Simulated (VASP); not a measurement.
# How precision settings and SCF threshold change a VASP run on RbCu4S4, part 4 of 4

Aim: find what the precision settings and SCF threshold change for RbCu4S4, and what they cost. The atoms are off their equilibrium sites, so that forces can be compared too. The series runs use LDA, on a cell relaxed with PBE. The cell is invented: it takes the structure of a Materials Project entry for NaCu4S4 (space group 164 there), with some of its atoms replaced by other elements, volume scaled by an estimate. It may not be a known or stable phase.

VASP 6.6.1, plane waves and PAW; the level of theory is named at each step.

Still holding for the runs below: This run has no spin polarisation, although Cu can carry a moment. Its electron count is odd, so without a moment it is a metal by construction. The k-mesh is coarse for a metal.

So far. Step 13 (SCF threshold: EDIFF = 0.001): Against the run before the energy moves by +0.16 meV an atom and the pressure by +8.35 GPa, after 15 cycles in 2.9 min. Step 14 (SCF threshold: EDIFF = 1E-04): Against the run before the energy moves by -0.01 meV an atom and the pressure by -0.12 GPa, after 16 cycles in 3.1 min.

## 15. SCF threshold: EDIFF = 1E-05

Level of this step: LDA, no spin polarisation; plane waves and PAW (Rb_sv, Cu, S); invented cell (VASP).

The input, INCAR:

```
SYSTEM = RbCu4S4
PREC = Accurate
ENCUT = 400
EDIFF = 1E-05
NELM = 100
ISMEAR = -1
SIGMA = 0.05
LREAL = .FALSE.
ALGO = Normal
GGA = CA
LORBIT = 11
LWAVE = .FALSE.
LCHARG = .FALSE.
KPAR = 4
ISIF = 2
```

The input, POSCAR:

```
RbCu4S4
1.0
    3.8605212164     -0.0000000143      0.0000000000
   -1.9302601318      3.3433094195      0.0000000000
    0.0000000000      0.0000000000     13.2494955237
Rb Cu S
1 4 4
Direct
   -0.0055740000     -0.0092460000      0.5007600000
    0.6617920000      0.3363700000      0.8656920000
    0.3330840000      0.6608580000      0.1331660000
    0.3294510000      0.6615460000      0.7142320000
    0.6698510000      0.3359970000      0.2923440000
   -0.0107700000     -0.0052160000      0.9214790000
   -0.0043350000     -0.0061140000      0.0803610000
    0.6581360000      0.3238390000      0.6841760000
    0.3299020000      0.6599350000      0.3135100000
```

The input, KPOINTS:

```
Automatic mesh
0
Gamma
7 7 2
0 0 0
```

Potentials, in the order of the species: Rb_sv, Cu and S (PBE family, release 64).

Run with:

```console
mpirun -np 4 vasp_std
```

What it wrote:

```text
[... set-up lines as in an earlier step ...]
 entering main loop
       N       E                     dE             d eps       ncg     rms          rms(c)
[... 15 cycles as in an earlier step ...]
DAV:  16    -0.423278441218E+02   -0.17790E-04   -0.71221E-04  6372   0.265E-01    0.972E-02
DAV:  17    -0.423277965784E+02    0.47543E-04   -0.78765E-05  5544   0.129E-01    0.616E-02
DAV:  18    -0.423277748415E+02    0.21737E-04   -0.65115E-05  4376   0.138E-01    0.327E-02
DAV:  19    -0.423277724759E+02    0.23656E-05   -0.45277E-05  4936   0.753E-02
   1 F= -.42327772E+02 E0= -.42311916E+02  d E =-.317124E-01
```

Elapsed: 3.3 min, on 4 MPI ranks of Intel Xeon Platinum 8375C at 2.90GHz (Ice Lake), shared host; peak memory 1.4 GiB; 13 min of CPU time.

From OUTCAR (step 15):

```text
  Total       -6.9356689     -7.0506184     -5.9323333      0.0287224      0.0797619     -0.0588301
  in kB      -64.9796065    -66.0565568    -55.5794535      0.2690972      0.7472818     -0.5511739
  external PRESSURE =     -62.2052056 kB  Pullay stress =       0.0000000 kB

 POSITION                                       TOTAL-FORCE (eV/Angst)
 -----------------------------------------------------------------------------------
      1.92659      3.31240      6.63482        -0.003326      0.010133     -0.002072
      1.90558      1.12459     11.46998        -0.018046     -0.076710     -0.202939
      0.01025      2.20945      1.76438        -0.042301     -0.008913      0.228798
     -0.00510      2.21175      9.46321        -0.041746     -0.078723     -0.152891
      1.93741      1.12334      3.87341        -0.051505     -0.176114     -0.001106
      1.89875      3.32587     12.20913         0.042873      0.071944     -0.371734
      1.92533      3.32287      1.06474         0.018490      0.002293      0.229000
      1.91565      1.08269      9.06499         0.050379      0.084158      0.715946
     -0.00025      2.20637      4.15385         0.045181      0.171931     -0.443002
 -----------------------------------------------------------------------------------
    total drift:                               -0.000288     -0.001297     -0.003926

  FREE ENERGIE OF THE ION-ELECTRON SYSTEM (eV)
  ---------------------------------------------------
  free  energy   TOTEN  =       -42.3277724759 eV

  energy  without entropy=      -42.2960601100  energy(sigma->0) =      -42.31191629

[... 2 parts as in an earlier step ...]

[... 1 further part left out ...]
[key lines of the parts left out:]
E-fermi :   4.3282
```

Against the run before the energy moves by +0.01 meV an atom and the pressure by -0.92 GPa, after 19 cycles in 3.3 min.

## 16. SCF threshold: EDIFF = 1E-06

Edit INCAR of step 15 so:

```diff
@@ -3,3 +3,3 @@
 ENCUT = 400
-EDIFF = 1E-05
+EDIFF = 1E-06
 NELM = 100
```

POSCAR is that of step 15.

KPOINTS is that of step 15.

Run with:

```console
mpirun -np 4 vasp_std
```

What it wrote:

```text
[... set-up lines as in an earlier step ...]
 entering main loop
       N       E                     dE             d eps       ncg     rms          rms(c)
[... 20 cycles as in an earlier step ...]
   1 F= -.42327771E+02 E0= -.42311916E+02  d E =-.317096E-01
```

It took 3.6 min on 4 MPI ranks; peak memory 1.4 GiB.

Parts of OUTCAR (step 16):

```text
[... 6 parts as in an earlier step ...]

[... 1 further part left out ...]
[key lines of the parts left out:]
E-fermi :   4.3285
```

Against the run before the energy stays within 0.01 meV an atom; the pressure moves by -0.19 GPa, after 20 cycles in 3.6 min.

## 17. SCF threshold: EDIFF = 1E-08

Edit INCAR of step 16 so:

```diff
@@ -3,3 +3,3 @@
 ENCUT = 400
-EDIFF = 1E-06
+EDIFF = 1E-08
 NELM = 100
```

POSCAR is that of step 16.

KPOINTS is that of step 16.

Run with:

```console
mpirun -np 4 vasp_std
```

What it wrote:

```text
[... set-up lines as in an earlier step ...]
 entering main loop
       N       E                     dE             d eps       ncg     rms          rms(c)
[... 18 cycles as in an earlier step ...]
DAV:  19    -0.423277711506E+02    0.82568E-05   -0.29767E-05  6752   0.102E-01    0.138E-02
DAV:  20    -0.423277709738E+02    0.17677E-06   -0.99091E-06  7408   0.252E-02    0.742E-03
DAV:  21    -0.423277707417E+02    0.23211E-06   -0.25381E-06  7730   0.407E-02    0.639E-03
DAV:  22    -0.423277707418E+02   -0.10368E-09   -0.10963E-06  7008   0.130E-02    0.498E-03
DAV:  23    -0.423277706107E+02    0.13113E-06   -0.14022E-07  7410   0.872E-03    0.324E-03
DAV:  24    -0.423277705613E+02    0.49388E-07   -0.18252E-07  7464   0.692E-03    0.115E-03
DAV:  25    -0.423277705558E+02    0.54897E-08   -0.21687E-08  3178   0.263E-03
   1 F= -.42327771E+02 E0= -.42311915E+02  d E =-.317101E-01
```

Wall time 3.9 min (4 MPI ranks); peak memory 1.4 GiB; 15 min of CPU time.

Parts of OUTCAR (step 17):

```text
  Total       -7.2316244     -7.3463676     -6.2331096      0.0286505      0.0799395     -0.0588714
  in kB      -67.7523850    -68.8274025    -58.3973968      0.2684236      0.7489456     -0.5515600
  external PRESSURE =     -64.9923948 kB  Pullay stress =       0.0000000 kB

 POSITION                                       TOTAL-FORCE (eV/Angst)
 -----------------------------------------------------------------------------------
      1.92659      3.31240      6.63482        -0.003331      0.010119     -0.002120
      1.90558      1.12459     11.46998        -0.018035     -0.076656     -0.203079
      0.01025      2.20945      1.76438        -0.042270     -0.008917      0.229227
     -0.00510      2.21175      9.46321        -0.041721     -0.078717     -0.153207
      1.93741      1.12334      3.87341        -0.051497     -0.176061     -0.000905
      1.89875      3.32587     12.20913         0.042847      0.071876     -0.371756
      1.92533      3.32287      1.06474         0.018452      0.002262      0.228938
      1.91565      1.08269      9.06499         0.050374      0.084159      0.716109
     -0.00025      2.20637      4.15385         0.045180      0.171936     -0.443206
 -----------------------------------------------------------------------------------
    total drift:                               -0.000228     -0.001175     -0.004293

  FREE ENERGIE OF THE ION-ELECTRON SYSTEM (eV)
  ---------------------------------------------------
  free  energy   TOTEN  =       -42.3277705558 eV

  energy  without entropy=      -42.2960604415  energy(sigma->0) =      -42.31191550

[... 2 parts as in an earlier step ...]

[... 1 further part left out ...]
[key lines of the parts left out:]
E-fermi :   4.3288
```

Against the run before the energy stays within 0.01 meV an atom; the pressure moves by -0.09 GPa, after 25 cycles in 3.9 min.

## 18. The SCF threshold series as a table

This step: convergence of LDA results with the threshold; plane waves and PAW; invented cell (VASP 6.6.1).

Derived from the runs above.

Differences are taken from the run with EDIFF = 1E-08. Results of the series, by row:

```
      setting     status  energy less the reference (meV/atom)  pressure (GPa)  largest force difference (meV/Å)  SCF cycles  wall time (s)
 EDIFF = 0.01  converged                               -0.1535          -13.53                             39.89          13            133
EDIFF = 0.001  converged                              0.005404          -5.182                             21.33          15            171
EDIFF = 1E-04  converged                             -0.006398          -5.298                             7.851          16          186.1
EDIFF = 1E-05  converged                              -8.78e-5          -6.221                             0.429          19          195.1
EDIFF = 1E-06  converged                              -6.22e-5           -6.41                             0.183          20          214.1
EDIFF = 1E-08  converged                                     0          -6.499                                 0          25          233.1
```

## 19. Results

| Item | Value |
| --- | --- |
| spread of the pressure over the precision settings | 0.0353 GPa |
| spread of the energy over the precision settings | 0.641 meV/atom |
| SCF threshold from which the energy stays within 10 meV/atom of the reference | EDIFF = 0.01 |
| SCF threshold from which the energy stays within 1 meV/atom of the reference | EDIFF = 0.01 |
| SCF threshold from which the pressure stays within 0.2 GPa of the reference | EDIFF = 1E-06 |
| spread of the pressure over the SCF threshold | 8.35 GPa |
| spread of the energy over the SCF threshold | 0.159 meV/atom |

**Reading.** Among the precision settings, PREC = Single moves the energy most against PREC = Accurate (-0.5 meV an atom), and PREC = Low the pressure (+0.03 GPa). The fastest converged run is PREC = Low, at 67 s against 2.5 min; on a shared host such times are rough. LREAL = Auto is slower here: projection in real space pays only in large cells. LASPH acts on gradient terms inside the spheres, which LDA lacks, so this test can't show its weight. From EDIFF = 0.01 on, the energy stays within 1 meV an atom of the reference, at 57 % of its time. The pressure holds within 0.2 GPa from EDIFF = 1E-06 on. The loosest stop saves 12 of 25 cycles and costs -0.2 meV an atom, -7.03 GPa, 39.9 meV/Å in forces.

[Lines on the potential files, build, host, timing and source positions are cut from VASP's logs without a mark.]

[Logs are printed without paths, hosts, clocks, repeated set-up lines and the standing remarks that a program may print on its own settings, such as how far it seeks lower states.]

[Hosts, paths, dates, database ids (printed as entryN), source tags and the programs' standing remarks are cut or masked in the printed files.]

[A measured line is paired with the nearest computed mode of its activity, which favours agreement.]

[In band tables of VASP the shares of atoms and orbitals are scaled to a sum of 1 inside the atoms' spheres.]
